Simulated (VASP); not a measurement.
# KCl (Sylvite): heat capacity and expansion from phonons, part 6 of 6

Wanted: volume, bulk modulus and heat capacity of KCl (Sylvite) against temperature. The start is a cell from a database of measured crystal structures.

VASP 6.6.1; PBEsol; plane waves and PAW (K_sv, Cl).

So far. Step 10 (Static energy at fixed volume, volume scale 0.98): Little changed from the start: no atom moved by 0.005 Å and no cell edge by 0.1 %.

### Step 16. Force constants in the supercell, volume scale 1.08

System of this step: KCl (Sylvite). The cell holds 54 atoms: 27 K and 27 Cl. Cell: a = 13.603 Å, b = 13.603 Å, c = 13.603 Å, α = 60.0°, β = 60.0°, γ = 60.0°. It derives from KCl (Sylvite), repeated 3×3×3.

INCAR

```
SYSTEM = KCl
PREC = Accurate
ENCUT = 400
EDIFF = 1E-07
NELM = 100
ISMEAR = 0
SIGMA = 0.05
LREAL = .FALSE.
ALGO = Normal
GGA = PS
NBANDS = 264
LWAVE = .FALSE.
LCHARG = .FALSE.
KPAR = 4
IBRION = 6
NSW = 1
NFREE = 2
POTIM = 0.015
ISIF = 0
ADDGRID = .TRUE.
```

POSCAR

```
KCl
1.0
    0.0000000000      9.6185075088      9.6185075088
    9.6185075088      0.0000000000      9.6185075088
    9.6185075088      9.6185075088      0.0000000000
K Cl
27 27
Direct
    0.0000000000      0.0000000000      0.0000000000
    0.0000000000      0.0000000000      0.3333333333
    0.0000000000      0.0000000000      0.6666666667
    0.0000000000      0.3333333333      0.0000000000
    0.0000000000      0.3333333333      0.3333333333
    0.0000000000      0.3333333333      0.6666666667
    0.0000000000      0.6666666667      0.0000000000
    0.0000000000      0.6666666667      0.3333333333
    0.0000000000      0.6666666667      0.6666666667
    0.3333333333      0.0000000000      0.0000000000
    0.3333333333      0.0000000000      0.3333333333
    0.3333333333      0.0000000000      0.6666666667
    0.3333333333      0.3333333333      0.0000000000
    0.3333333333      0.3333333333      0.3333333333
    0.3333333333      0.3333333333      0.6666666667
    0.3333333333      0.6666666667      0.0000000000
    0.3333333333      0.6666666667      0.3333333333
    0.3333333333      0.6666666667      0.6666666667
    0.6666666667      0.0000000000      0.0000000000
    0.6666666667      0.0000000000      0.3333333333
    0.6666666667      0.0000000000      0.6666666667
    0.6666666667      0.3333333333      0.0000000000
    0.6666666667      0.3333333333      0.3333333333
    0.6666666667      0.3333333333      0.6666666667
    0.6666666667      0.6666666667      0.0000000000
    0.6666666667      0.6666666667      0.3333333333
    0.6666666667      0.6666666667      0.6666666667
    0.1666666667      0.1666666667      0.1666666667
    0.1666666667      0.1666666667      0.5000000000
    0.1666666667      0.1666666667      0.8333333333
    0.1666666667      0.5000000000      0.1666666667
    0.1666666667      0.5000000000      0.5000000000
    0.1666666667      0.5000000000      0.8333333333
    0.1666666667      0.8333333333      0.1666666667
    0.1666666667      0.8333333333      0.5000000000
    0.1666666667      0.8333333333      0.8333333333
    0.5000000000      0.1666666667      0.1666666667
    0.5000000000      0.1666666667      0.5000000000
    0.5000000000      0.1666666667      0.8333333333
    0.5000000000      0.5000000000      0.1666666667
    0.5000000000      0.5000000000      0.5000000000
    0.5000000000      0.5000000000      0.8333333333
    0.5000000000      0.8333333333      0.1666666667
    0.5000000000      0.8333333333      0.5000000000
    0.5000000000      0.8333333333      0.8333333333
    0.8333333333      0.1666666667      0.1666666667
    0.8333333333      0.1666666667      0.5000000000
    0.8333333333      0.1666666667      0.8333333333
    0.8333333333      0.5000000000      0.1666666667
    0.8333333333      0.5000000000      0.5000000000
    0.8333333333      0.5000000000      0.8333333333
    0.8333333333      0.8333333333      0.1666666667
    0.8333333333      0.8333333333      0.5000000000
    0.8333333333      0.8333333333      0.8333333333
```

KPOINTS

```
Automatic mesh
0
Gamma
2 2 2
0 0 0
```

Potentials, in the order of the species: K_sv and Cl (PBE family, release 64).

Launch:

```sh
$ mpirun -np 12 vasp_std
```

Output:

```text
[... set-up lines as in an earlier step ...]
 entering main loop
       N       E                     dE             d eps       ncg     rms          rms(c)
DAV:   1     0.323091794525E+04    0.32309E+04   -0.16924E+05  1584   0.118E+03
DAV:   2     0.128029451377E+03   -0.31029E+04   -0.30146E+04  2007   0.342E+02
DAV:   3    -0.184100307635E+03   -0.31213E+03   -0.31102E+03  2025   0.959E+01
DAV:   4    -0.195275973113E+03   -0.11176E+02   -0.11153E+02  2205   0.203E+01
[...]
DAV:  16    -0.189155815503E+03   -0.48202E-06   -0.23447E-07  1413   0.741E-04    0.635E-04
DAV:  17    -0.189155815679E+03   -0.17556E-06   -0.43356E-08  1095   0.458E-04    0.575E-04
DAV:  18    -0.189155815646E+03    0.32400E-07   -0.15176E-08  1071   0.251E-04
   1 F= -.18915582E+03 E0= -.18915582E+03  d E =-.496271E-16
[...]
2 F= -.18915565E+03 E0= -.18915565E+03  d E =-.454092E-16
[...]
3 F= -.18915565E+03 E0= -.18915565E+03  d E =-.425604E-16
[...]
4 F= -.18915566E+03 E0= -.18915566E+03  d E =-.493947E-16
[...]
5 F= -.18915566E+03 E0= -.18915566E+03  d E =-.462709E-16
 Finite differences progress:
  Degree of freedom:   2/  2
  Displacement:        2/  2
  Total:               4/  4
```

Run time: 27 min. Hardware: 12 MPI ranks of Intel Xeon 6975P-C (Granite Rapids), shared host; peak memory 19 GiB; 4.3 h of CPU time.

Parts of OUTCAR (step 16):

```text
 POSITION                                       TOTAL-FORCE (eV/Angst)
 -----------------------------------------------------------------------------------
      0.00000      0.00000      0.00000         0.000148      0.000580      0.000580
      3.20617      3.20617      0.00000        -0.002332      0.000000      0.000007
      6.41234      6.41234      0.00000         0.000151      0.000577     -0.000577
      3.20617      0.00000      3.20617        -0.002332      0.000007     -0.000000
      6.41234      3.20617      3.20617        -0.004124      0.000000     -0.000000
      9.61851      6.41234      3.20617         0.000444      0.000659     -0.000000
      6.41234      0.00000      6.41234         0.000151     -0.000577      0.000577
      9.61851      3.20617      6.41234         0.000444      0.000000      0.000659
     12.82468      6.41234      6.41234        -0.000016     -0.000001     -0.000001
      0.00000      3.20617      3.20617        -0.004711      0.000000     -0.000000
      3.20617      6.41234      3.20617        -0.002332     -0.000007     -0.000000
      6.41234      9.61851      3.20617         0.000448      0.000660     -0.000000
      3.20617      3.20617      6.41234        -0.002332      0.000000     -0.000007
      6.41234      6.41234      6.41234         0.000151      0.000577      0.000577
[...]
-----------------------------------------------------------------------------------
    total drift:                               -0.000239      0.000000     -0.000005

  FREE ENERGIE OF THE ION-ELECTRON SYSTEM (eV)
  ---------------------------------------------------
  free  energy   TOTEN  =      -189.1556567666 eV

  energy  without entropy=     -189.1556567666  energy(sigma->0) =     -189.15565677

[... 1 part as in an earlier step ...]

[... 2 further parts left out ...]
[key lines of the parts left out:]
E-fermi :  -1.8283
```

Table of vibrational free energy by temperature:

```tsv
temperature (K)	vibrational free energy (meV/atom)
0	18.2
40	17.6
80	13.4
120	5.23
160	-6.02
200	-19.7
240	-35.4
280	-52.7
320	-71.5
360	-91.6
400	-113
440	-135
480	-158
520	-182
560	-207
600	-233
640	-259
680	-286
720	-313
760	-341
800	-370
840	-399
```

### Step 17. The series together

Times are for 12 MPI ranks of Intel Xeon 6975P-C (Granite Rapids), shared host. The series side by side:

```tsv
no.	volume scale	free energy 300 (meV/atom)	zero point energy (meV/atom)	highest frequency (cm⁻¹)	time	memory (GiB)
1	0.98	-48.72	21.74	183.8	20 min	19
2	1	-51.26	21.00	179.4	22 min	19
3	1.02	-54.10	20.21	174.0	21 min	19
4	1.04	-56.76	19.49	169.8	20 min	19
5	1.06	-59.00	18.90	166.8	25 min	19
6	1.08	-61.96	18.17	162.5	27 min	19
```

The runs together. Table of vibrational free energy by temperature; values in meV/atom:

```tsv
temperature (K)	0.98	1	1.02	1.04	1.06	1.08
0	21.7	21.0	20.2	19.5	18.9	18.2
40	21.3	20.5	19.7	19.0	18.4	17.6
80	18.0	17.1	16.1	15.2	14.4	13.4
120	11.2	10.0	8.75	7.54	6.54	5.23
160	1.48	0.0312	-1.59	-3.10	-4.37	-6.02
200	-10.6	-12.4	-14.3	-16.1	-17.7	-19.7
240	-24.6	-26.7	-29.0	-31.2	-33.0	-35.4
280	-40.3	-42.7	-45.4	-47.9	-50.0	-52.7
320	-57.5	-60.1	-63.2	-66.0	-68.4	-71.5
360	-75.8	-78.9	-82.2	-85.4	-88.1	-91.6
400	-95.4	-98.7	-102	-106	-109	-113
440	-116	-120	-124	-128	-131	-135
480	-137	-141	-146	-150	-154	-158
520	-160	-164	-169	-173	-177	-182
560	-183	-187	-193	-197	-202	-207
600	-207	-212	-217	-222	-227	-233
640	-231	-236	-242	-248	-253	-259
680	-256	-262	-268	-274	-279	-286
720	-282	-288	-295	-301	-306	-313
760	-308	-315	-322	-328	-334	-341
800	-335	-342	-349	-356	-362	-370
840	-363	-370	-377	-385	-391	-399
```

### Step 18. Thermal expansion

This step: quasi-harmonic approximation, PBEsol, no electronic free energy; plane waves and PAW (VASP 6.6.1).

At each temperature the sum of static and vibrational free energy is fitted against volume; its minimum is the volume at that temperature.

This step runs nothing: it gathers the runs above.

Numbers from this step:

| Property | Result |
| --- | --- |
| volume expansion 300 | 138.2 1e-6/K |
| volume 300 | 31.86 Å³/atom |
| bulk modulus 300 | 15.58 GPa |
| heat capacity p 300 | 26.10 J/K/mol of atoms |
| static volume | 30.58 Å³/atom |

Table of volume by temperature:

```tsv
temperature (K)	volume (Å³/atom)
0	30.9
20	30.9
40	30.9
60	31.0
80	31.0
100	31.1
120	31.1
140	31.2
160	31.3
180	31.4
200	31.4
220	31.5
240	31.6
260	31.7
280	31.8
300	31.9
320	31.9
340	32.0
```

Volume expansion coefficient against temperature:

```tsv
temperature (K)	volume expansion coefficient (1e-6/K)
40	43.3
60	69.4
80	89.5
100	104
120	112
140	118
160	122
180	126
200	128
220	131
240	133
260	135
280	136
300	138
320	140
340	140
```

The isothermal bulk modulus by temperature:

```tsv
temperature (K)	isothermal bulk modulus (GPa)
0	17.6
20	17.6
40	17.6
60	17.5
80	17.4
100	17.2
120	17.1
140	16.9
160	16.8
180	16.6
200	16.4
220	16.3
240	16.1
260	15.9
280	15.7
300	15.6
320	15.4
340	15.2
```

The heat capacity by temperature; values in J/K/mol of atoms:

```tsv
temperature (K)	Cp	Cv
0	0	0
20	1.90	1.89
40	8.65	8.62
60	14.6	14.5
80	18.3	18.0
100	20.5	20.2
120	22.0	21.5
140	23.0	22.4
160	23.7	23.0
180	24.3	23.4
200	24.7	23.7
220	25.0	23.9
240	25.4	24.1
260	25.6	24.2
280	25.9	24.3
300	26.1	24.4
320	26.3	24.5
340	26.5	24.5
```

### Step 19. Results

```json
{"volume expansion at 300 K": "138 1e-6/K", "volume at 300 K": "31.9 Å³/atom", "bulk modulus at 300 K": "15.6 GPa", "heat capacity at constant pressure, 300 K": "26.1 J/K/mol of atoms"}
```

What this shows: The volume grows by 138 millionths per kelvin at 300 K, and lies 4.2 % above the static minimum there. The vibrational free energies scatter by 0.15 meV/atom about their fit near 300 K, which by a picked rule (a curvature must cut the scatter to a third, or under 0.12 meV) is too much to bear a curvature, so the fit is linear in ln V. A fit quadratic in ln V would give 145 millionths per kelvin and 15.0 GPa at 300 K, which shows how far the choice of fit matters. Phonon-phonon terms beyond the change with volume are left out, and the supercell is small, so the curves are least sure at high temperature.

[Lines on the potential files, build, host, timing and source positions are cut from VASP's logs without a mark.]

[Logs are printed without paths, hosts, clocks, repeated set-up lines and the standing remarks that a program may print on its own settings, such as how far it seeks lower states.]

[Hosts, paths, dates, database ids (printed as entryN), source tags and the programs' standing remarks are cut or masked in the printed files.]

[In band tables of VASP the shares of atoms and orbitals are scaled to a sum of 1 inside the atoms' spheres.]
